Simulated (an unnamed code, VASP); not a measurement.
**CdCu2GeSe4 in two plane-wave programs**

Aim: how closely do two programs agree when they are given the same cell, functional and k mesh?

Main program and level: unnamed code; plane waves, with VASP 6.6.1 beside it; band structure at LDA, band structure at r2SCAN and band structure at LDA, DFT+U.

## Step 1: The starting structure

Symmetry: I-42m, No. 121, tetragonal system. Conventional cell: a = 5.748 Å, b = 5.748 Å, c = 11.053 Å, α = 90.00°, β = 90.00°, γ = 90.00°. Cd has 4 Se at 2.65 Å nearest. Nearest to Se lie 1 Ge at 2.38 Å and 2 Cu at 2.41 Å and 1 Cd at 2.65 Å. Nearest to Ge lie 4 Se at 2.38 Å. Nearest to Cu lie 4 Se at 2.41 Å. Farther neighbours and most contacts between anions are not listed.

## Step 2: unnamed code: band structure, LDA

The unnamed code runs on its default PAW (the set named soft_2) files.

The same path points are solved in both programs, so levels can be compared one by one.

Input file input.yaml:

```yaml
crystal:
  lattice:
    - [-2.8741, 2.8741, 5.52665]
    - [2.8741, -2.8741, 5.52665]
    - [2.8741, 2.8741, -5.52665]
  atoms:
    - { symbol: Cd, position: [0.0, 0.0, 0.0] }
    - { symbol: Se, position: [0.1368, 0.5958, 0.0] }
    - { symbol: Se, position: [0.8632, 0.8632, 0.459] }
    - { symbol: Se, position: [0.5958, 0.1368, 0.0] }
    - { symbol: Se, position: [0.4042, 0.4042, 0.541] }
    - { symbol: Ge, position: [0.5, 0.5, 0.0] }
    - { symbol: Cu, position: [0.75, 0.25, 0.5] }
    - { symbol: Cu, position: [0.25, 0.75, 0.5] }
hamiltonian:
  xc: lda
  pseudopotentials: { kind: paw }
kpoints:
  mp_grid: { grid: [6, 6, 6] }
  band_path:
    path:
      - [0.0, 0.0, 0.0]
      - [0.0, 0.0, 0.21429]
      - [0.0, 0.0, 0.42857]
      - [-0.01932, 0.01932, 0.5]
      - [-0.07727, 0.07727, 0.5]
      - [-0.13522, 0.13522, 0.5]
      - [-0.18733, 0.18733, 0.44789]
      - [-0.2655, 0.2655, 0.36972]
      - [-0.31761, 0.31761, 0.31761]
      - [-0.18149, 0.18149, 0.18149]
      - [-0.04537, 0.04537, 0.04537]
      - [0.07143, 0.07143, -0.07143]
      - [0.28571, 0.28571, -0.28571]
      - [0.5, 0.5, -0.5]
      - [0.44789, 0.55211, -0.44789]
      - [0.36972, 0.63028, -0.36972]
      - [0.31761, 0.68239, -0.31761]
      - [0.18149, 0.60422, -0.18149]
      - [0.04537, 0.52606, -0.04537]
      - [0.03571, 0.46429, 0.03571]
      - [0.14286, 0.35714, 0.14286]
      - [0.25, 0.25, 0.25]
      - [0.32143, 0.32143, 0.13994]
      - [0.42857, 0.42857, -0.02516]
      - [0.5, 0.5, -0.13522]
      - [0.5, 0.5, -0.29156]
      - [0.5, 0.5, -0.44789]
      - [0.03571, 0.03571, 0.46429]
      - [0.14286, 0.14286, 0.35714]
      - [0.25, 0.25, 0.25]
    npoints: 1
scf:
  occupations: { method: gaussian, width: 0.03 }
  n_extra_bands: 10
output:
  forces: true
  stress: true
  eigenvalues: true
```

The run is started by

```console
dft run input.yaml --threads 4 --pin off --max-ram 9216MiB --backend cpu --events-out ev --progress --plain --runs-dir out
```

Numbers of over 12 decimals in the logs are rounded to 6 here.

What it wrote:

```text
scf.n_extra_bands = 10 over 68 filled bands (N_el = 136.0): the run solves 78 bands
Engine: dft, aarch64-unknown-linux-gnu
Pseudopotentials: kind: paw
Pseudopotential: Cd, paw, valence charge 20, recommended cutoff 420 eV (normal), Cd.paw
Pseudopotential: Se, paw, valence charge 16, recommended cutoff 420 eV (normal), Se.paw
Pseudopotential: Ge, paw, valence charge 14, recommended cutoff 420 eV (normal), Ge.paw
Pseudopotential: Cu, paw, valence charge 19, recommended cutoff 420 eV (normal), Cu.paw
Functional definition: SPW92
  exchange = slater_x
  correlation = pw_c
Crystal: 8 atoms, lattice volume = 182.610 Å³
Basis set: ecut = 420 eV, 3635 PW (Γ)
Bands: 78, of which v1, the nominal top of the filled ones, is band 68 counted from 1 (67 counted from 0)
Symmetry: 8 space group operations
Space group: I-42m (ITA 121), of the structure as read, at distance tolerance 5.7e-5 Å
k-points: 30 of 216 (time reversal used)
Non-local potential: Cd, projectors of the file, l = 0: 3, l = 1: 2, l = 2: 2, l = 3: 1
Non-local potential: Se, projectors of the file, l = 0: 2, l = 1: 2, l = 2: 3, l = 3: 1
Non-local potential: Ge, projectors of the file, l = 0: 2, l = 1: 2, l = 2: 3, l = 3: 1
Non-local potential: Cu, projectors of the file, l = 0: 3, l = 1: 2, l = 2: 3, l = 3: 1
PAW form: soft (Blöchl's): semilocal exchange-correlation on the pseudo side does not see the compensation charge
PAW frozen core: Cd, regenerated for the run's functional, and the local potential with it (the file was generated under x = pbe(κ = 0.804, μ = 0.219515), c = pbe(β = 0.066725))
PAW frozen core: Se, regenerated for the run's functional, and the local potential with it (the file was generated under x = pbe(κ = 0.804, μ = 0.219515), c = pbe(β = 0.066725))
PAW frozen core: Ge, regenerated for the run's functional, and the local potential with it (the file was generated under x = pbe(κ = 0.804, μ = 0.219515), c = pbe(β = 0.066725))
PAW frozen core: Cu, regenerated for the run's functional, and the local potential with it (the file was generated under x = pbe(κ = 0.804, μ = 0.219515), c = pbe(β = 0.066725))
PAW one-centre angular grid: Cd, 590 points (default); XC on 64 Gauss nodes
PAW one-centre angular grid: Se, 590 points (default); XC on 64 Gauss nodes
PAW one-centre angular grid: Ge, 590 points (default); XC on 64 Gauss nodes
PAW one-centre angular grid: Cu, 590 points (default); XC on 64 Gauss nodes
Initial density: superposition of atomic densities (neutral atoms: chi_scale 0, normalization atom), corrected by the library's trained network
Initial wavefunctions: pseudopotential atomic-orbital guess
Functional: x = slater, c = lda
SCF iter   1: F=—  HF=-46980.431271 eV  |F-HF|=—  |Δ(HF+E_count)|=         —  Δρ=9.65e-3  dr2=8.51e-2  ethr=1.77e-3  ⟨swp⟩=6.0  Hψ=8224  notcnv=0
preconditioner: auto → Resta (q_TF=auto, 2.598 Å⁻¹)  ε∞=6.7  [insulator: Δε(μ)=0.340 eV  Ē_g=9.029 eV  σ=0.030 eV  W_gap=0.61  n_scr=60 (ndim 8)  ℏωp=21.6 eV  f_vac=0.143  D(μ)=0.47/eV (n_scr^D=0)  ε∞_Penn≈6.7]
SCF iter   2: F=—  HF=-46980.428445 eV  |F-HF|=—  |Δ(HF+E_count)|=   2.83e-3  Δρ=7.55e-3  dr2=7.80e-2  ethr=6.26e-5  ⟨swp⟩=2.1  Hψ=4939  notcnv=0  defer=134
SCF iter   3: F=—  HF=-46980.411848 eV  |F-HF|=—  |Δ(HF+E_count)|=   1.66e-2  Δρ=3.03e-3  dr2=8.56e-3  ethr=5.74e-5  ⟨swp⟩=2.0  Hψ=4322  notcnv=0  defer=134
SCF iter   4: F=—  HF=-46980.409955 eV  |F-HF|=—  |Δ(HF+E_count)|=   1.89e-3  Δρ=8.43e-4  dr2=8.94e-4  ethr=6.30e-6  ⟨swp⟩=2.0  Hψ=2622  notcnv=0  defer=134
SCF iter   5: F=—  HF=-46980.409822 eV  |F-HF|=—  |Δ(HF+E_count)|=   1.33e-4  Δρ=1.48e-4  dr2=5.00e-5  ethr=6.57e-7  ⟨swp⟩=2.1  Hψ=2984  notcnv=0  defer=134
SCF iter   6: F=—  HF=-46980.409806 eV  |F-HF|=—  |Δ(HF+E_count)|=   1.61e-5  Δρ=5.49e-5  dr2=7.85e-6  ethr=3.68e-8  ⟨swp⟩=2.0  Hψ=3109  notcnv=0  defer=134
SCF iter   7: F=—  HF=-46980.409807 eV  |F-HF|=—  |Δ(HF+E_count)|=   3.93e-7  Δρ=2.08e-5  dr2=1.08e-6  ethr=5.77e-9  ⟨swp⟩=2.0  Hψ=3277  notcnv=0  defer=134
SCF iter   8: F=-46980.409807 eV  HF=-46980.409807 eV  |F-HF|=6.38e-8  |Δ(HF+E_count)|=   1.13e-7  Δρ=8.81e-6  dr2=9.61e-8  ethr=7.35e-11  ⟨swp⟩=7.3  Hψ=10876  notcnv=0
SCF 1 converged in 8 iterations: F = -46980.409807 eV  dr2 = 9.61e-8
  greatest PAW one-centre occupation: 1.000 electrons in one spin orbital (limit 2), on the Cd atom at site 0 (counted from 0), in its partial waves of l = 0
NSCF: frozen V_eff on 30 k-points
SCF converged after 8 iterations
Free energy (F): -46980.409807 eV
Harris-Foulkes:  -46980.409807 eV  (|F-HF|=6.38e-8)
Internal energy: -46980.409598 eV  (E = F + TS)
E sigma→0 (E₀):  -46980.409702 eV
Entropy (-TS):   -0.000209 eV (-0.026 meV/atom)
Fermi energy:    8.700047 eV
--- Per-component energies (eV) ---
  E_band       = -3179.159292
  E_kinetic    = 1694.973865
  E_local      = -26949.017890  (includes V_loc(G=0)·N_el)
  E_nonlocal   = -1087.525710
  E_hartree    = 12503.518361
  E_xc         = -840.679712
  E_vxc        = -908.312172  (∫ρ·V_xc dr)
  E_paw        = -16398.437069  (= ΣΔE_a)
  E_vpaw       = -936.287382  (= ΣTr[D̂ρ^β])
  E_aug_tail   = -0.001680  (compensation charges beyond the density's cutoff)
  E_ewald      = -15915.683427
  E_core_change = 12.443664  (= ΣΔE_core)
  E_smearing   = -0.000209  (= −TS)
  E_closure    = 0.000000  (closes the sum)
  Σ components = -46980.409807   (vs F -46980.409807, Δ=0.00e0)
--- Forces (eV/Å), atoms counted from 1 ---
  atom   1  Cd     0.00000000     0.00000000     0.00000000
  atom   2  Se     0.22399469    -0.22399469    -0.39338689
  atom   3  Se     0.22399469     0.22399469     0.39338689
  atom   4  Se    -0.22399469     0.22399469    -0.39338689
  atom   5  Se    -0.22399469    -0.22399469     0.39338689
  atom   6  Ge     0.00000000     0.00000000     0.00000000
  atom   7  Cu     0.00000000    -0.00000000     0.00000000
  atom   8  Cu     0.00000000     0.00000000     0.00000000
  max |Σ_I F_I| component: 5.20e-17 eV/Å
--- Stress (GPa, compression-positive) ---
       -2.706320       0.000000       0.000000
        0.000000      -2.706320       0.000000
        0.000000       0.000000      -2.198161
  P = ⅓ Tr σ = -2.5369 GPa (-25.369 kbar)
--- Band table (eV; the first three rows and the last of 30) ---
  k-point 0: bands = [... 64 lower, 7.0087, 8.4739, 8.6834, 8.6942, 8.6942, 10.4133, 11.4919, 11.6351, ... 6 higher]
  k-point 1: bands = [... 64 lower, 7.3843, 7.6066, 8.2453, 8.6113, 9.5856, 10.9427, 11.2576, 12.0595, ... 6 higher]
  k-point 2: bands = [... 64 lower, 7.5313, 7.6203, 8.0573, 8.3696, 9.7375, 10.7642, 11.5588, 12.0168, ... 6 higher]
  k-point 29: bands = [... 64 lower, 7.2159, 7.4051, 7.9397, 7.9397, 10.1108, 10.7127, 10.7127, 10.9364, ... 6 higher]
```

Run time: 17 s. Hardware: 4 threads of Arm Neoverse V2, shared host; peak memory 0.8 GiB.

In the SCF lines HF is the Harris–Foulkes energy and dr2 the Hartree energy of the density residual, in eV; the loop may stop once dr2 is under the threshold and the program's other checks hold. Hψ counts applications of the Hamiltonian.

## Step 3: VASP: band structure, LDA

The same cell, functional (in two slightly different forms), mesh and smearing now go to VASP, with its own data sets and cutoff.

Lines of VASP's logs that name or quote its potential files are left out.

Input file INCAR:

```
SYSTEM = CdCu2GeSe4
PREC = Accurate
ENCUT = 360
EDIFF = 1E-06
NELM = 100
ISMEAR = 0
SIGMA = 0.03
LREAL = .FALSE.
ALGO = Normal
GGA = CA
NBANDS = 56
LORBIT = 11
LWAVE = .FALSE.
LCHARG = .FALSE.
KPAR = 4
```

Input file POSCAR:

```
CdCu2GeSe4
1.0
   -2.8741000000      2.8741000000      5.5266500000
    2.8741000000     -2.8741000000      5.5266500000
    2.8741000000      2.8741000000     -5.5266500000
Cd Se Ge Cu
1 4 1 2
Direct
    0.0000000000      0.0000000000      0.0000000000
    0.1368000000      0.5958000000      0.0000000000
    0.8632000000      0.8632000000      0.4590000000
    0.5958000000      0.1368000000      0.0000000000
    0.4042000000      0.4042000000      0.5410000000
    0.5000000000      0.5000000000      0.0000000000
    0.7500000000      0.2500000000      0.5000000000
    0.2500000000      0.7500000000      0.5000000000
```

Input file KPOINTS:

```
Automatic mesh
0
Gamma
6 6 6
0 0 0
```

Input file KPOINTS_OPT:

```
Line mode
8
Line-mode
Reciprocal
  0.00000000   0.00000000   0.00000000 GAMMA
  0.00000000   0.00000000   0.50000000 X

  0.00000000   0.00000000   0.50000000 X
 -0.13522277   0.13522277   0.50000000 Y

 -0.13522277   0.13522277   0.50000000 Y
 -0.31761139   0.31761139   0.31761139 S

 -0.31761139   0.31761139   0.31761139 S
  0.00000000   0.00000000   0.00000000 GAMMA

  0.00000000   0.00000000   0.00000000 GAMMA
  0.50000000   0.50000000  -0.50000000 Z

  0.50000000   0.50000000  -0.50000000 Z
  0.31761139   0.68238861  -0.31761139 S1

  0.31761139   0.68238861  -0.31761139 S1
  0.00000000   0.50000000   0.00000000 N

  0.00000000   0.50000000   0.00000000 N
  0.25000000   0.25000000   0.25000000 P

  0.25000000   0.25000000   0.25000000 P
  0.50000000   0.50000000  -0.13522277 Y1

  0.50000000   0.50000000  -0.13522277 Y1
  0.50000000   0.50000000  -0.50000000 Z

  0.00000000   0.00000000   0.50000000 X
  0.25000000   0.25000000   0.25000000 P
```

Potentials, in the order of the species: Cd, Se, Ge_d and Cu (LDA family, release 64).

The run is started by

```console
mpirun -np 4 vasp_std
```

What it wrote:

```text
[banner, memory and clock lines left out]
running    4 mpi-ranks, on    1 nodes
 distrk:  each k-point on    1 cores,    4 groups
 distr:  one band on    1 cores,    1 groups

 POSCAR found type information on POSCAR CdSeGeCu
 POSCAR found :  4 types and       8 ions
 LDA part: xc-table for (Slater(with rela. corr.)+CA(PZ))
 , standard interpolation
 POSCAR, INCAR and KPOINTS ok, starting setup
 FFT: planning ... GRIDC
 FFT: planning ... GRID_SOFT
 FFT: planning ... GRID
 WAVECAR not read
 entering main loop
       N       E                     dE             d eps       ncg     rms          rms(c)
DAV:   1     0.623079828053E+03    0.62308E+03   -0.24372E+04  4192   0.150E+03
DAV:   2     0.642923909474E+02   -0.55879E+03   -0.51874E+03  3400   0.483E+02
DAV:   3    -0.308825496510E+02   -0.95175E+02   -0.91461E+02  4000   0.144E+02
DAV:   4    -0.368726871355E+02   -0.59901E+01   -0.59489E+01  4192   0.403E+01
DAV:   5    -0.370626165133E+02   -0.18993E+00   -0.18985E+00  4208   0.756E+00    0.132E+01
DAV:   6    -0.369373262302E+02    0.12529E+00   -0.20953E+01  4648   0.679E+01    0.958E+00
DAV:   7    -0.351894672536E+02    0.17479E+01   -0.62489E+00  4616   0.541E+01    0.519E+00
DAV:   8    -0.352300543813E+02   -0.40587E-01   -0.12753E+00  5280   0.127E+01    0.268E+00
DAV:   9    -0.351716780774E+02    0.58376E-01   -0.58102E-01  4760   0.129E+01    0.787E-01
DAV:  10    -0.351597541804E+02    0.11924E-01   -0.52955E-02  4672   0.448E+00    0.116E-01
DAV:  11    -0.351603132483E+02   -0.55907E-03   -0.59797E-03  3976   0.300E-01    0.792E-02
DAV:  12    -0.351603174671E+02   -0.42187E-05   -0.15096E-04  4944   0.911E-02    0.387E-02
DAV:  13    -0.351603172976E+02    0.16948E-06   -0.20295E-05  4320   0.293E-02    0.215E-02
DAV:  14    -0.351603131154E+02    0.41822E-05   -0.15467E-05  4192   0.747E-02    0.655E-03
DAV:  15    -0.351603136157E+02   -0.50035E-06   -0.50633E-06  3576   0.120E-02
   1 F= -.35160314E+02 E0= -.35160209E+02  d E =-.209197E-03
 Start KPOINTS_OPT (optional k-point list driver)
k-point batch [1-30\88]
       N       E                     dE             ncg
DAV:   1     0.948937944775E+04   -0.23651E+05     4200
DAV:   2    -0.717541134516E+04   -0.16665E+05     3376
DAV:   3    -0.100078282486E+05   -0.28324E+04     4056
DAV:   4    -0.101817998712E+05   -0.17397E+03     4032
DAV:   5    -0.101870032310E+05   -0.52034E+01     4224
DAV:   6    -0.101872256978E+05   -0.22247E+00     4376
DAV:   7    -0.101872329536E+05   -0.72558E-02     4608
DAV:   8    -0.101872332032E+05   -0.24952E-03     4320
DAV:   9    -0.101872332169E+05   -0.13767E-04     3032
DAV:  10    -0.101872332173E+05   -0.33341E-06     2464
[...]
k-point batch [61-88\88]
       N       E                     dE             ncg
DAV:   1     0.113451116911E+05   -0.30981E+05     3904
DAV:   2    -0.417365350657E+04   -0.15519E+05     3152
DAV:   3    -0.687082468074E+04   -0.26972E+04     3744
DAV:   4    -0.703990834074E+04   -0.16908E+03     3800
DAV:   5    -0.704500588800E+04   -0.50975E+01     3864
DAV:   6    -0.704523847019E+04   -0.23258E+00     4136
DAV:   7    -0.704524656601E+04   -0.80958E-02     4144
DAV:   8    -0.704524690555E+04   -0.33953E-03     4240
DAV:   9    -0.704524691822E+04   -0.12675E-04     2880
DAV:  10    -0.704524691868E+04   -0.45675E-06     2304
```

Parts of OUTCAR (step 3):

```text
ion  position               nearest neighbor table
   1  0.000  0.000  0.000-   3 2.65   5 2.65   4 2.65   2 2.65
   2  0.137  0.596  0.000-   6 2.38   7 2.41   8 2.41   1 2.65
   3  0.863  0.863  0.459-   6 2.38   7 2.41   8 2.41   1 2.65
   4  0.596  0.137  0.000-   6 2.38   8 2.41   7 2.41   1 2.65
   5  0.404  0.404  0.541-   6 2.38   7 2.41   8 2.41   1 2.65
   6  0.500  0.500  0.000-   3 2.38   2 2.38   4 2.38   5 2.38
   7  0.750  0.250  0.500-   5 2.41   2 2.41   4 2.41   3 2.41
   8  0.250  0.750  0.500-   5 2.41   4 2.41   2 2.41   3 2.41

  LATTYP: Found a body centered tetragonal cell.
 ALAT       =     5.7482000000
 C/A-ratio  =     1.9229149995

 Subroutine GETGRP returns: Found  8 space group operations
 (whereof  8 operations were pure point group operations)

The static configuration has the point symmetry D_2d.

 Found     30 irreducible k-points:

   k-points           NKPTS =     30   k-points in BZ     NKDIM =     30   number of bands    NBANDS=     56

   dimension x,y,z NGX =    42 NGY =   42 NGZ =   42
   dimension x,y,z NGXF=    84 NGYF=   84 NGZF=   84

   ENCUT  =  360.0 eV  26.46 Ry    5.14 a.u.  10.61 10.61 10.61*2*pi/ulx,y,z

   NELECT =      72.0000    total number of electrons

 k-points in reciprocal lattice and weights: Automatic mesh
   0.00000000  0.00000000  0.00000000       0.005
   0.16666667  0.00000000 -0.00000000       0.037
   0.33333333  0.00000000 -0.00000000       0.037
   0.50000000  0.00000000 -0.00000000       0.019
   0.16666667  0.16666667 -0.00000000       0.037
   0.33333333  0.16666667 -0.00000000       0.074
   0.50000000  0.16666667 -0.00000000       0.074
  -0.33333333  0.16666667  0.00000000       0.074
  -0.16666667  0.16666667  0.00000000       0.019
[...]
-0.33333333 -0.33333333  0.33333333       0.009
   0.50000000  0.50000000  0.50000000       0.005

 average (electrostatic) potential at core
       1 -39.0739       2 -61.3343       3 -61.3343       4 -61.3343       5 -61.3343
       6 -77.5130       7 -67.8479       8 -67.8479

 E-fermi :   3.3742

 k-point     1 :       0.0000    0.0000    0.0000
  band No.  band energies     occupation
    ...
     33       1.6740      2.00000
     34       3.1894      2.00000
     35       3.3580      1.55435
     36       3.3682      1.22289
     37       3.3682      1.22288
     38       5.0898      0.00000
     39       6.1909      0.00000
     40       6.3380      0.00000
     41       6.8649      0.00000
     42       6.8649      0.00000
    ...

 k-point     2 :       0.1667    0.0000   -0.0000
  band No.  band energies     occupation
    ...
     32       1.6751      2.00000
     33       1.8720      2.00000
     34       2.4673      2.00000
     35       3.1301      2.00000
     36       3.2462      2.00000
     37       4.1718      0.00000
     38       5.4655      0.00000
     39       5.9297      0.00000
     40       6.6057      0.00000
     41       6.7921      0.00000
    ...

 k-point     3 :       0.3333    0.0000   -0.0000
  band No.  band energies     occupation
    ...
     32       1.9329      2.00000
     33       2.0543      2.00000
     34       2.2103      2.00000
     35       2.6113      2.00000
     36       2.9571      2.00000
     37       4.7758      0.00000
     38       5.7798      0.00000
     39       6.4004      0.00000
     40       6.5681      0.00000
     41       6.8721      0.00000
    ...

  Total       -2.9127965     -2.9127965     -2.3502957      0.0000000     -0.0000000      0.0000000
  in kB      -25.5561265    -25.5561265    -20.6208893      0.0000000     -0.0000000      0.0000000
  external PRESSURE =     -23.9110474 kB  Pullay stress =       0.0000000 kB

  energy-cutoff  :      360.00
  volume of cell :      182.61
      direct lattice vectors                 reciprocal lattice vectors
    -2.874100000  2.874100000  5.526650000     0.000000000  0.173967503  0.090470719
     2.874100000 -2.874100000  5.526650000     0.173967503  0.000000000  0.090470719
     2.874100000  2.874100000 -5.526650000     0.173967503  0.173967503  0.000000000

 POSITION                                       TOTAL-FORCE (eV/Angst)
 -----------------------------------------------------------------------------------
      0.00000      0.00000      0.00000         0.000000     -0.000000      0.000000
      1.31921     -1.31921      4.04882         0.210040     -0.210040     -0.399946
      1.31921      1.31921      7.00448         0.210040      0.210040      0.399946
     -1.31921      1.31921      4.04882        -0.210040      0.210040     -0.399946
      1.55489      1.55489      1.47783        -0.210040     -0.210040      0.399946
      0.00000      0.00000      5.52665         0.000000     -0.000000     -0.000000
      0.00000      2.87410      2.76333         0.000000     -0.000000      0.000000
      2.87410      0.00000      2.76333         0.000000     -0.000000      0.000000
 -----------------------------------------------------------------------------------
    total drift:                                0.000009      0.000009      0.000010

  FREE ENERGIE OF THE ION-ELECTRON SYSTEM (eV)
  ---------------------------------------------------
  free  energy   TOTEN  =       -35.1603136157 eV

  energy  without entropy=      -35.1601044184  energy(sigma->0) =      -35.16020902

 total charge
# of ion       s       p       d       tot
------------------------------------------
    1        0.470   0.307   9.526  10.303
    2        1.457   2.355   0.050   3.861
    3        1.457   2.355   0.050   3.861
    4        1.457   2.355   0.050   3.861
    5        1.457   2.355   0.050   3.861
    6        1.140   1.127  10.097  12.365
    7        0.381   0.345   9.266   9.992
    8        0.381   0.345   9.266   9.992
--------------------------------------------------
tot          8.200  11.543  38.353  58.096

[... 3 further parts left out ...]
```

This run has no spin polarisation, although Cu can carry a moment.

(Part 1 of 3 ends here.)

[Lines on the potential files, build, host, timing and source positions are cut from VASP's logs without a mark.]

[Logs are printed without paths, hosts, clocks, repeated set-up lines and the standing remarks that a program may print on its own settings, such as how far it seeks lower states.]

[Hosts, paths, dates, database ids (printed as entryN), source tags and the programs' standing remarks are cut or masked in the printed files.]
